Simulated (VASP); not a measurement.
# ScF3 in VASP: a series of runs, part 2 of 2

VASP 6.6.1. The steps go on from the part before.

## (5) Single point, r2SCAN (strain -0.050 along x and y, +0.000 along z)

POSCAR reads:

```
ScF3
1.0
    3.8118275000      0.0000000000      0.0000000000
    0.0000000000      3.8118275000      0.0000000000
    0.0000000000      0.0000000000      4.0124500000
Sc F
1 3
Direct
    0.0000000000      0.0000000000      0.0000000000
    0.5000000000      0.0000000000      0.0000000000
    0.0000000000      0.5000000000      0.0000000000
    0.0000000000      0.0000000000      0.5000000000
```

INCAR.step1 reads:

```
PREC = Accurate ; ENCUT = 520
ISMEAR = 0 ; SIGMA = 0.05
LREAL = F ; LASPH = T
NELM = 60 ; NBANDS = 24
GGA = PE ; ALGO = Normal
EDIFF = 1E-4 ; LWAVE = T
LCHARG = F
```

INCAR.step2 reads:

```
PREC = Accurate ; ENCUT = 520
EDIFF = 1E-7 ; ISMEAR = 0
SIGMA = 0.05 ; LREAL = F
LASPH = T ; NELM = 60
ALGO = Normal ; ISIF = 2
LWAVE = F ; LCHARG = F
METAGGA = R2SCAN ; LMIXTAU = T
NBANDS = 24 ; ISTART = 1
```

KPOINTS reads:

```
Automatic mesh
0
Gamma
  6 6 6
```

Potentials or basis: VASP PAW PBE potentials, release 64 (Sc_sv, F).

Command:

```console
$ cat potpaw_PBE.64/Sc_sv/POTCAR potpaw_PBE.64/F/POTCAR > POTCAR
$ cp INCAR.step1 INCAR
$ mpirun -np 1 vasp_std > vasp.out
$ cp INCAR.step2 INCAR
$ mpirun -np 1 vasp_std > vasp.out
```

OUTCAR:

```text
PREC = Accurate
   ENCUT = 520
   EDIFF = 1E-7
   ISMEAR = 0
   LREAL = F
   LASPH = T
   NELM = 60
   ISIF = 2
   METAGGA = R2SCAN
   ISTART = 1

 ion  position               nearest neighbor table
   1  0.000  0.000  0.000-   2 1.91   3 1.91   3 1.91   2 1.91   4 2.01   4 2.01
   2  0.500  0.000  0.000-   1 1.91   1 1.91
   3  0.000  0.500  0.000-   1 1.91   1 1.91
   4  0.000  0.000  0.500-   1 2.01   1 2.01

  LATTYP: Found a simple tetragonal cell.
[... 845 lines left out ...]

  FORCE on cell =-STRESS in cart. coord.  units (eV):
  Direction    XX          YY          ZZ          XY          YZ          ZX
  --------------------------------------------------------------------------------------
  -------------------------------------------------------------------------------------
  Total        8.2928862      8.2928862      1.7285705      0.0000000      0.0000000      0.0000000
  in kB      227.8978243    227.8978243     47.5030579      0.0000000      0.0000000      0.0000000
  external PRESSURE =     167.7662355 kB  Pullay stress =       0.0000000 kB

 VOLUME and BASIS-vectors are now :
 -----------------------------------------------------------------------------
  energy-cutoff  :      520.00
  volume of cell :       58.30
      direct lattice vectors                 reciprocal lattice vectors
     3.811827500  0.000000000  0.000000000     0.262341357  0.000000000  0.000000000
     0.000000000  3.811827500  0.000000000     0.000000000  0.262341357  0.000000000
     0.000000000  0.000000000  4.012450000     0.000000000  0.000000000  0.249224289

 POSITION                                       TOTAL-FORCE (eV/Angst)
 -----------------------------------------------------------------------------------
      0.00000      0.00000      0.00000         0.000000      0.000000      0.000000
      1.90591      0.00000      0.00000         0.000000      0.000000      0.000000
      0.00000      1.90591      0.00000         0.000000      0.000000      0.000000
      0.00000      0.00000      2.00623         0.000000      0.000000      0.000000
 -----------------------------------------------------------------------------------
    total drift:                               -0.000000      0.000000     -0.000000

  FREE ENERGIE OF THE ION-ELECTRON SYSTEM (eV)
  ---------------------------------------------------
  free  energy   TOTEN  =       -37.1540257148 eV

  energy  without entropy=      -37.1540257148  energy(sigma->0) =      -37.15402571
```

OUTCAR.step1:

```text
PREC = Accurate
   ENCUT = 520
   ISMEAR = 0
   LREAL = F
[... 877 lines left out ...]
      0.00000      0.00000      0.00000         0.000000      0.000000      0.000000
      1.90591      0.00000      0.00000         0.000000      0.000000      0.000000
      0.00000      1.90591      0.00000         0.000000      0.000000      0.000000
      0.00000      0.00000      2.00623         0.000000      0.000000      0.000000
 -----------------------------------------------------------------------------------
    total drift:                               -0.000000      0.000000     -0.000000

  FREE ENERGIE OF THE ION-ELECTRON SYSTEM (eV)
  ---------------------------------------------------
  free  energy   TOTEN  =       -26.9705583479 eV

  energy  without entropy=      -26.9705583479  energy(sigma->0) =      -26.97055835
```

Wall time 5 min (1 thread of Intel Xeon 8259CL, shared host); peak memory 0.2 GiB.

Results:

```yaml
Free_energy: -37.1540 eV
Pressure: 16.8 GPa
Band_gap_on_the_k_mesh: 7.52 eV (least direct gap 7.91 eV)
```

Caveat: the cell differs from its parent crystal (strain -0.050 along x and y, +0.000 along z); the stress differs along the axes, from 5 to 23 GPa; the PAW data sets were made with another functional, which shifts forces and pressure a little. A k mesh can miss the band edges.

## (6) Single point, r2SCAN (strain -0.025 along x and y, -0.050 along z)

POSCAR reads:

```
ScF3
1.0
    3.9121387500      0.0000000000      0.0000000000
    0.0000000000      3.9121387500      0.0000000000
    0.0000000000      0.0000000000      3.8118275000
Sc F
1 3
Direct
    0.0000000000      0.0000000000      0.0000000000
    0.5000000000      0.0000000000      0.0000000000
    0.0000000000      0.5000000000      0.0000000000
    0.0000000000      0.0000000000      0.5000000000
```

INCAR.step1 reads:

```
SYSTEM = ScF3
PREC     = Accurate       ! precision mode
ENCUT    = 520            ! plane-wave cutoff, eV
ISMEAR   = 0              ! smearing method
SIGMA    = 0.05           ! smearing width, eV
LREAL    = .False.        ! projectors in reciprocal space
LASPH    = .True.         ! aspherical terms in the spheres
NELM     = 80             ! most SCF steps
NBANDS   = 24             ! bands
GGA      = PE             ! functional
ALGO     = Normal         ! electronic algorithm
EDIFF    = 1E-4           ! SCF threshold, eV
LWAVE    = .True.         ! write WAVECAR
LCHARG   = .False.        ! write CHGCAR
```

INCAR.step2 reads:

```
SYSTEM = ScF3
PREC     = Accurate       ! precision mode
ENCUT    = 520            ! plane-wave cutoff, eV
EDIFF    = 1E-7           ! SCF threshold, eV
ISMEAR   = 0              ! smearing method
SIGMA    = 0.05           ! smearing width, eV
LREAL    = .False.        ! projectors in reciprocal space
LASPH    = .True.         ! aspherical terms in the spheres
NELM     = 80             ! most SCF steps
ALGO     = Normal         ! electronic algorithm
ISIF     = 2              ! what is computed and relaxed
LWAVE    = .False.        ! write WAVECAR
LCHARG   = .False.        ! write CHGCAR
METAGGA  = R2SCAN         ! meta-GGA
LMIXTAU  = .True.       
NBANDS   = 24             ! bands
ISTART   = 1
```

KPOINTS reads:

```
Automatic mesh
0
Gamma
  6 6 6
  0 0 0
```

Potentials or basis: VASP PAW PBE potentials, release 64 (Sc_sv, F).

Command:

```console
$ cat potpaw_PBE.64/Sc_sv/POTCAR potpaw_PBE.64/F/POTCAR > POTCAR
$ cp INCAR.step1 INCAR
$ mpirun -np 1 vasp_std > vasp.out
$ cp INCAR.step2 INCAR
$ mpirun -np 1 vasp_std > vasp.out
```

It took 5.8 min on 1 thread of Intel Xeon 8259CL, shared host; peak memory 0.2 GiB.

It converged, with:

```yaml
Free_energy: -37.2412 eV
Pressure: 16.1 GPa
Band_gap_on_the_k_mesh: 7.56 eV (least direct gap 8.11 eV)
```

Stress tensor (GPa, compression positive):
```
12.82  0.00  0.00
 0.00 12.82  0.00
 0.00  0.00 22.72
```

Levels at points of the mesh, in eV from the valence-band top:
```csv
k point,band 13,band 14,band 15,band 16,band 17,band 18,band 19,band 20
"(0.00, 0.00, 0.00)",-0.65,-0.59,-0.54,-0.54,7.56,7.56,7.57,8.73
"(0.50, 0.00, 0.00)",-1.25,-0.92,-0.72,-0.60,7.61,8.58,8.59,9.70
"(0.50, 0.50, 0.00)",-1.26,-1.23,-1.23,-0.01,8.63,8.63,9.36,10.63
"(0.00, 0.00, 0.50)",-1.39,-0.82,-0.55,-0.55,7.63,8.75,8.75,9.59
"(0.50, 0.00, 0.50)",-1.13,-1.08,-1.05,-0.12,8.65,8.80,9.49,10.41
"(0.50, 0.50, 0.50)",-2.49,-0.12,-0.12,0.00,9.44,9.56,9.56,12.42
```

Caveat: the cell differs from its parent crystal (strain -0.025 along x and y, -0.050 along z); the stress differs along the axes, from 13 to 23 GPa; the PAW data sets were made with another functional, which shifts forces and pressure a little. A k mesh can miss the band edges.

## (7) The runs side by side

```tsv
cell	gap on the mesh (eV)	pressure (GPa)
a = 4.113 Å, 4 atoms	6.67	-4.6
a = 4.213 Å, 4 atoms	6.25	-9.3
a = 3.812, b = 3.812, c = 3.912 Å, 4 atoms	7.73	20.6
a = 3.812, b = 3.812, c = 4.012 Å, 4 atoms	7.52	16.8
a = 3.912, b = 3.912, c = 3.812 Å, 4 atoms	7.56	16.1
```

Alike in all rows: task single point; level r2SCAN; potentials or basis VASP PAW PBE potentials, release 64 (Sc_sv, F); no spin polarisation; k mesh 6 × 6 × 6; cutoff (eV) 520; smearing gaussian 0.05 eV.

Caveats: the PAW data sets were made with another functional, which shifts forces and pressure a little; the cell stands under tension (at least some runs); the stress differs along the axes, from 14 to 24 GPa (at least some runs); the stress differs along the axes, from 5 to 23 GPa (at least some runs); the stress differs along the axes, from 13 to 23 GPa (at least some runs).

Total energies depend on the potentials used, so only differences within one code and one set of settings carry meaning.
